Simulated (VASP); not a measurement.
# ScGa3 (Pm-3m) in VASP: a series of runs

Runs on ScGa3. Level: r2SCAN. Tasks: single point.

Everything below comes from runs of VASP 6.6.1. Logs are shortened: lines on timing, memory, paths and dates and some standing lists are left out, and cuts for length are marked.

## 1. The cell of the first run

Symmetry: Pm-3m, No. 221, cubic system. The conventional cell has a = 4.076 Å, b = 4.076 Å, c = 4.076 Å, α = 90.00°, β = 90.00°, γ = 90.00°. Within 3.8 Å of Sc (site symmetry m-3m) lie 12 Ga at 2.88 Å. Within 3.8 Å of Ga (site symmetry 4/mmm) lie 4 Sc at 2.88 Å and 8 Ga at 2.88 Å.

## 2. Single point, r2SCAN

POSCAR reads:

```
ScGa3
1.0
    4.0757061467      0.0000000000      0.0000000000
    0.0000000000      4.0757061467      0.0000000000
    0.0000000000      0.0000000000      4.0757061467
Sc Ga
1 3
Direct
    0.0000000000      0.0000000000      0.0000000000
    0.0000000000      0.5000000000      0.5000000000
    0.5000000000      0.0000000000      0.5000000000
    0.5000000000      0.5000000000      0.0000000000
```

INCAR.step1 reads:

```
SYSTEM = ScGa3
PREC = Accurate ; ENCUT = 520
ISMEAR = -1 ; SIGMA = 0.1
LREAL = .False. ; LASPH = .True.
NELM = 80 ; NBANDS = 33
GGA = PE ; ALGO = Normal
EDIFF = 1E-4 ; LWAVE = .True.
LCHARG = .False.
```

INCAR.step2 reads:

```
SYSTEM = ScGa3
PREC = Accurate ; ENCUT = 520
EDIFF = 1E-6 ; ISMEAR = -1
SIGMA = 0.1 ; LREAL = .False.
LASPH = .True. ; NELM = 80
ALGO = Normal ; ISIF = 2
LWAVE = .False. ; LCHARG = .True.
METAGGA = R2SCAN ; LMIXTAU = .True.
LELF = .True. ; LVHAR = .True.
NBANDS = 33 ; ISTART = 1
```

KPOINTS reads:

```
regular mesh
0
Gamma
  10 10 10
  0 0 0
```

Potentials or basis: VASP PAW PBE potentials, release 64 (Sc_sv, Ga_d).

Run with:

```bash
> cat potpaw_PBE.64/Sc_sv/POTCAR potpaw_PBE.64/Ga_d/POTCAR > POTCAR
> cp INCAR.step1 INCAR
> mpirun -np 1 vasp_std > vasp.out
> cp INCAR.step2 INCAR
> mpirun -np 1 vasp_std > vasp.out
```

OUTCAR:

```text
SYSTEM = ScGa3
   PREC = Accurate
   ENCUT = 520
   EDIFF = 1E-6
   ISMEAR = -1
   LREAL = .False.
   LASPH = .True.
   NELM = 80
   ISIF = 2
   METAGGA = R2SCAN
   ISTART = 1

 ion  position               nearest neighbor table
   1  0.000  0.000  0.000-   2 2.88   3 2.88   4 2.88   2 2.88   3 2.88   2 2.88   4 2.88   2 2.88
                             3 2.88   4 2.88   3 2.88   4 2.88
   2  0.000  0.500  0.500-   1 2.88   3 2.88   4 2.88   1 2.88   4 2.88   1 2.88   3 2.88   1 2.88
                             3 2.88   4 2.88   4 2.88   3 2.88
   3  0.500  0.000  0.500-   1 2.88   2 2.88   4 2.88   1 2.88   4 2.88   2 2.88   4 2.88   4 2.88
                             1 2.88   2 2.88   1 2.88   2 2.88
   4  0.500  0.500  0.000-   1 2.88   2 2.88   3 2.88   2 2.88   3 2.88   1 2.88   3 2.88   3 2.88
                             1 2.88   2 2.88   2 2.88   1 2.88

  LATTYP: Found a simple cubic cell.
 ALAT       =     4.0757061467

  Lattice vectors:

 A1 = (   4.0757061467,   0.0000000000,   0.0000000000)
 A2 = (   0.0000000000,   4.0757061467,   0.0000000000)
 A3 = (   0.0000000000,   0.0000000000,   4.0757061467)

Analysis of symmetry for initial positions (statically):
=====================================================================
 Subroutine PRICEL returns:
 Original cell was already a primitive cell.

 Routine SETGRP: Setting up the symmetry group for a
 simple cubic supercell.

 Subroutine GETGRP returns: Found 48 space group operations
 (whereof 48 operations were pure point group operations)
 out of a pool of 48 trial point group operations.

The static configuration has the point symmetry O_h .

Analysis of symmetry for dynamics (positions and initial velocities):
=====================================================================
 Subroutine PRICEL returns:
 Original cell was already a primitive cell.

 Routine SETGRP: Setting up the symmetry group for a
 simple cubic supercell.

 Subroutine GETGRP returns: Found 48 space group operations
 (whereof 48 operations were pure point group operations)
 out of a pool of 48 trial point group operations.

The dynamic configuration has the point symmetry O_h .

 Subroutine INISYM returns: Found 48 space group operations
 (whereof 48 operations are pure point group operations),
 and found     1 'primitive' translations

----------------------------------------------------------------------------------------

                                     Primitive cell

  volume of cell :      67.7031

  direct lattice vectors                    reciprocal lattice vectors
     4.075706147  0.000000000  0.000000000     0.245356256  0.000000000  0.000000000
     0.000000000  4.075706147  0.000000000     0.000000000  0.245356256  0.000000000
     0.000000000  0.000000000  4.075706147     0.000000000  0.000000000  0.245356256

  length of vectors
     4.075706147  4.075706147  4.075706147     0.245356256  0.245356256  0.245356256

  position of ions in fractional coordinates (direct lattice)
     0.000000000  0.000000000  0.000000000
     0.000000000  0.500000000  0.500000000
     0.500000000  0.000000000  0.500000000
     0.500000000  0.500000000  0.000000000

  ion indices of the primitive-cell ions
   primitive index   ion index
                 1           1
                 2           2
                 3           3
                 4           4

----------------------------------------------------------------------------------------

 KPOINTS: regular mesh

Automatic generation of k-mesh.
 Grid dimensions read from file:
 generate k-points for:   10   10   10

 Generating k-lattice:

  Cartesian coordinates                     Fractional coordinates (reciprocal lattice)
     0.024535626  0.000000000  0.000000000     0.100000000  0.000000000  0.000000000
     0.000000000  0.024535626  0.000000000     0.000000000  0.100000000  0.000000000
     0.000000000  0.000000000  0.024535626     0.000000000  0.000000000  0.100000000

  Length of vectors
     0.024535626  0.024535626  0.024535626

  Shift w.r.t. Gamma in fractional coordinates (k-lattice)
     0.000000000  0.000000000  0.000000000

 Subroutine IBZKPT returns following result:
 ===========================================

 Found     56 irreducible k-points:

 Following reciprocal coordinates:
            Coordinates               Weight
  0.000000  0.000000  0.000000      1.000000
  0.100000  0.000000  0.000000      6.000000
  0.200000  0.000000  0.000000      6.000000
  0.300000  0.000000  0.000000      6.000000
  0.400000  0.000000  0.000000      6.000000
  0.500000  0.000000  0.000000      3.000000
[... 16 lines left out ...]
  0.200000  0.100000  0.100000     24.000000
  0.300000  0.100000  0.100000     24.000000
 [... further k-points ...]
   k-points           NKPTS =     56   k-points in BZ     NKDIM =     56   number of bands    NBANDS=     33
   number of dos      NEDOS =    301   number of ions     NIONS =      4
   total plane-waves  NPLWV =  27000
   dimension x,y,z NGX =    30 NGY =   30 NGZ =   30
   dimension x,y,z NGXF=    60 NGYF=   60 NGZF=   60
   ions per type =               1   3
   NGX,Y,Z   is equivalent  to a cutoff of  12.24, 12.24, 12.24 a.u.
   NGXF,Y,Z  is equivalent  to a cutoff of  24.47, 24.47, 24.47 a.u.
 SYSTEM =  ScGa3
   PREC   = accura    normal or accurate (medium, high low for compatibility)
   ISTART =      1    job   : 0-new  1-cont  2-samecut
   ICHARG =      0    charge: 1-file 2-atom 10-const
   ISPIN  =      1    spin polarized calculation?
   LNONCOLLINEAR =      F non collinear calculations
   LSORBIT =      F    spin-orbit coupling
   LASPH  =      T    aspherical Exc in radial PAW
   ENCUT  =  520.0 eV  38.22 Ry    6.18 a.u.   7.58  7.58  7.58*2*pi/ulx,y,z
   NELM   =     80;   NELMIN=  2; NELMDL=  0     # of ELM steps
   EDIFF  = 0.1E-05   stopping-criterion for ELM
   LREAL  =      F    real-space projection
   EDIFFG = 0.1E-04   stopping-criterion for IOM
   NSW    =      0    number of steps for IOM
   IBRION =     -1    ionic relax: 0-MD 1-quasi-New 2-CG
   NFREE  =      0    steps in history (QN), initial steepest desc. (CG)
   ISIF   =      2    stress and relaxation
   ISYM   =      2    0-nonsym 1-usesym 2-fastsym
   POTIM  = 0.5000    time-step for ionic-motion
   TEBEG  =    0.0;   TEEND  =   0.0 temperature during run
   PSTRESS=    0.0 pullay stress
   NELECT =      50.0000    total number of electrons
   NUPDOWN=      -1.0000    fix difference up-down
   EMIN   =  10.00;   EMAX   =-10.00  energy-range for DOS
   EFERMI =   0.00;   METHOD = LEGACY
   ISMEAR =    -1;   SIGMA  =   0.10  broadening in eV -4-tet -1-fermi 0-gaus
   EFERMI_NEDOS =   21; number of points for ismear=-14 and -15
   IALGO  =     38    algorithm
   IMIX   =      4    mixing-type and parameters
     AMIX     =   0.40;   BMIX     =  1.00
     AMIX_MAG =   1.60;   BMIX_MAG =  1.00
  volume/ion in A,a.u.               =      16.93       114.22
  Fermi-wavevector in a.u.,A,eV,Ry     =   1.479774  2.796367 29.793088  2.189730
  Thomas-Fermi vector in A             =   2.593890
   LORBIT       =      0    0 simple, 1 ext, 2 COOP (PROOUT), +10 PAW based schemes
   METAGGA = R2SCAN    functional components
   LHFCALC =     F    Hartree Fock is set to
   AEXX    =    0.0000 exact exchange contribution
   IVDW    =     0    specifies the selected vdW correction
   LEPSILON=     F    determine dielectric tensor
   LRPA    =     F    only Hartree local field effects (RPA)
 non-spin polarized calculation
  energy-cutoff  :      520.00
  volume of cell :       67.70
 maximum number of plane-waves:      1856
   NGX = 15   NGY = 15   NGZ = 15

 number of electron      50.0000079 magnetization

 Free energy of the ion-electron system (eV)
  ---------------------------------------------------
  ext. energy  EPLUGINS =         0.00000000
  ---------------------------------------------------
  free energy    TOTEN  =       -47.78840656 eV

  energy without entropy =      -47.74207927  energy(sigma->0) =      -47.76524292

 E-fermi :   6.6132     XC(G=0): -12.6957

 val. band max:        6.5761432483   @ k =   0.3000   0.3000   0.0000
 cond. band min:       6.6263981293   @ k =   0.5000   0.1000   0.1000
 fundamental gap:      0.0502548810
 Fermi energy:         6.6131734155

 k-point     1 :       0.0000    0.0000    0.0000
  band No.  band energies     occupation
      1     -44.8819      2.00000
      2     -22.5980      2.00000
      3     -22.5980      2.00000
      4     -22.5980      2.00000
      5      -9.1735      2.00000
      6      -9.1580      2.00000
[... 25 lines left out ...]
     32      11.7670      0.00000
     33      11.7670      0.00000

 k-point     2 :       0.1000    0.0000    0.0000
  band No.  band energies     occupation
      1     -44.8818      2.00000
      2     -22.6015      2.00000
      3     -22.5978      2.00000
      4     -22.5978      2.00000
      5      -9.1645      2.00000
      6      -9.1552      2.00000
[... 25 lines left out ...]
     32      11.9073      0.00000
     33      11.9287      0.00000

 k-point     3 :       0.2000    0.0000    0.0000
  band No.  band energies     occupation
      1     -44.8814      2.00000
      2     -22.6107      2.00000
      3     -22.5975      2.00000
      4     -22.5975      2.00000
      5      -9.1476      2.00000
      6      -9.1391      2.00000
[... 25 lines left out ...]
     32      11.9948      0.00000
     33      11.9948      0.00000

 k-point     4 :       0.3000    0.0000    0.0000
  band No.  band energies     occupation
      1     -44.8810      2.00000
      2     -22.6220      2.00000
      3     -22.5970      2.00000
      4     -22.5970      2.00000
      5      -9.1375      2.00000
      6      -9.1030      2.00000
[... 25 lines left out ...]
     32      11.5569      0.00000
     33      12.1329      0.00000

 k-point     5 :       0.4000    0.0000    0.0000
  band No.  band energies     occupation
      1     -44.8806      2.00000
      2     -22.6311      2.00000
      3     -22.5966      2.00000
      4     -22.5966      2.00000
      5      -9.1289      2.00000
      6      -9.0677      2.00000
[... 604 lines left out ...]
 k-point    22 :       0.1000    0.1000    0.1000
  band No.  band energies     occupation
      1     -44.8815      2.00000
      2     -22.6019      2.00000
      3     -22.6007      2.00000
      4     -22.6007      2.00000
      5      -9.1539      2.00000
      6      -9.1357      2.00000
[... 25 lines left out ...]
     32      12.0933      0.00000
     33      12.4902      0.00000

 k-point    23 :       0.2000    0.1000    0.1000
  band No.  band energies     occupation
      1     -44.8811      2.00000
      2     -22.6102      2.00000
      3     -22.6009      2.00000
      4     -22.6003      2.00000
      5      -9.1400      2.00000
      6      -9.1218      2.00000
[... 25 lines left out ...]
     32      12.1846      0.00000
     33      12.3806      0.00000

 k-point    24 :       0.3000    0.1000    0.1000
  band No.  band energies     occupation
      1     -44.8807      2.00000
      2     -22.6212      2.00000
      3     -22.6004      2.00000
      4     -22.5997      2.00000
      5      -9.1250      2.00000
      6      -9.0949      2.00000
[... 25 lines left out ...]
     32      11.7018      0.00000
     33      12.8101      0.00000

 [... further k-points ...]

------------------------ aborting loop because EDIFF is reached ----------------------------------------

  FORCE on cell =-STRESS in cart. coord.  units (eV):
  Direction    XX          YY          ZZ          XY          YZ          ZX
  --------------------------------------------------------------------------------------
  -------------------------------------------------------------------------------------
  Total        0.1185605      0.1185605      0.1185605      0.0000000     -0.0000000      0.0000000
  in kB        2.8057039      2.8057039      2.8057039      0.0000000     -0.0000000      0.0000000
  external PRESSURE =       2.8057039 kB  Pullay stress =       0.0000000 kB

 VOLUME and BASIS-vectors are now :
 -----------------------------------------------------------------------------
  energy-cutoff  :      520.00
  volume of cell :       67.70
      direct lattice vectors                 reciprocal lattice vectors
     4.075706147  0.000000000  0.000000000     0.245356256  0.000000000  0.000000000
     0.000000000  4.075706147  0.000000000     0.000000000  0.245356256  0.000000000
     0.000000000  0.000000000  4.075706147     0.000000000  0.000000000  0.245356256

 POSITION                                       TOTAL-FORCE (eV/Angst)
 -----------------------------------------------------------------------------------
      0.00000      0.00000      0.00000         0.000000      0.000000      0.000000
      0.00000      2.03785      2.03785         0.000000      0.000000      0.000000
      2.03785      0.00000      2.03785         0.000000      0.000000      0.000000
      2.03785      2.03785      0.00000         0.000000      0.000000      0.000000
 -----------------------------------------------------------------------------------
    total drift:                                0.000000      0.000000     -0.000000

  FREE ENERGIE OF THE ION-ELECTRON SYSTEM (eV)
  ---------------------------------------------------
  free  energy   TOTEN  =       -47.7884065643 eV

  energy  without entropy=      -47.7420792749  energy(sigma->0) =      -47.76524292
```

Wall time 2.7 min (1 thread of Intel Xeon 6975P-C (Granite Rapids), shared host); peak memory 0.24 GiB.

What came out:

| Quantity | Value |
| --- | --- |
| Free energy | -47.7884 eV |
| Pressure | 0.3 GPa |
| Band gap on the k mesh | zero (bands 25 and 26 overlap by 3.91 eV) |

Caveat: the PAW data sets were made with another functional, which shifts forces and pressure a little.

## 3. Single point, r2SCAN

This run uses another cell than the first one, of 17.26 Å³/atom.

POSCAR reads:

```
ScGa3
1.0
    4.1026983648      0.0000000000      0.0000000000
    0.0000000000      4.1026983648      0.0000000000
    0.0000000000      0.0000000000      4.1026983648
Sc Ga
1 3
Direct
    0.0000000000      0.0000000000      0.0000000000
    0.0000000000      0.5000000000      0.5000000000
    0.5000000000      0.0000000000      0.5000000000
    0.5000000000      0.5000000000      0.0000000000
```

INCAR.step1 reads:

```
SYSTEM = ScGa3
PREC     = Accurate       ! precision mode
ENCUT    = 520            ! plane-wave cutoff, eV
ISMEAR   = -1             ! smearing method
SIGMA    = 0.1            ! smearing width, eV
LREAL    = .FALSE.        ! projectors in reciprocal space
LASPH    = .TRUE.         ! aspherical terms in the spheres
NELM     = 60             ! most SCF steps
NBANDS   = 33             ! bands
GGA      = PE             ! functional
ALGO     = Normal         ! electronic algorithm
EDIFF    = 1E-4           ! SCF threshold, eV
LWAVE    = .TRUE.         ! write WAVECAR
LCHARG   = .FALSE.        ! write CHGCAR
```

INCAR.step2 reads:

```
SYSTEM = ScGa3
PREC     = Accurate       ! precision mode
ENCUT    = 520            ! plane-wave cutoff, eV
EDIFF    = 1E-6           ! SCF threshold, eV
ISMEAR   = -1             ! smearing method
SIGMA    = 0.1            ! smearing width, eV
LREAL    = .FALSE.        ! projectors in reciprocal space
LASPH    = .TRUE.         ! aspherical terms in the spheres
NELM     = 60             ! most SCF steps
ALGO     = Normal         ! electronic algorithm
ISIF     = 2              ! what is computed and relaxed
LWAVE    = .FALSE.        ! write WAVECAR
LCHARG   = .FALSE.        ! write CHGCAR
METAGGA  = R2SCAN         ! meta-GGA
LMIXTAU  = .TRUE.       
NBANDS   = 33             ! bands
ISTART   = 1
```

KPOINTS reads:

```
Automatic mesh
0
G
  10 10 10
  0 0 0
```

Potentials or basis: VASP PAW PBE potentials, release 64 (Sc_sv, Ga_d).

Run with:

```bash
> cat potpaw_PBE.64/Sc_sv/POTCAR potpaw_PBE.64/Ga_d/POTCAR > POTCAR
> cp INCAR.step1 INCAR
> mpirun -np 1 vasp_std > vasp.out
> cp INCAR.step2 INCAR
> mpirun -np 1 vasp_std > vasp.out
```

Run time: 2.2 min. Hardware: 1 thread of Intel Xeon 6975P-C (Granite Rapids), shared host; peak memory 0.25 GiB.

It converged, with:

| Property | Result |
| --- | --- |
| Free energy | -47.7843 eV |
| Pressure | -1.3 GPa |
| Band gap on the k mesh | zero (bands 25 and 26 overlap by 3.86 eV) |

Levels at points of the mesh, in eV from the Fermi level:
```csv
k point,band 23,band 24,band 25,band 26,band 27,band 28
"(0.00, 0.00, 0.00)",-2.24,-2.24,-2.24,1.81,1.81,1.81
"(0.50, 0.00, 0.00)",-1.85,-1.29,-1.24,1.36,1.36,1.93
"(0.50, 0.50, 0.00)",-4.71,-0.52,-0.52,1.51,1.96,2.45
"(0.50, 0.50, 0.50)",-4.76,-3.43,-3.43,-3.43,2.54,2.72
```

Caveat: the PAW data sets were made with another functional, which shifts forces and pressure a little.

The gap in the log of VASP goes by the Fermi energy; the results here count the filled bands.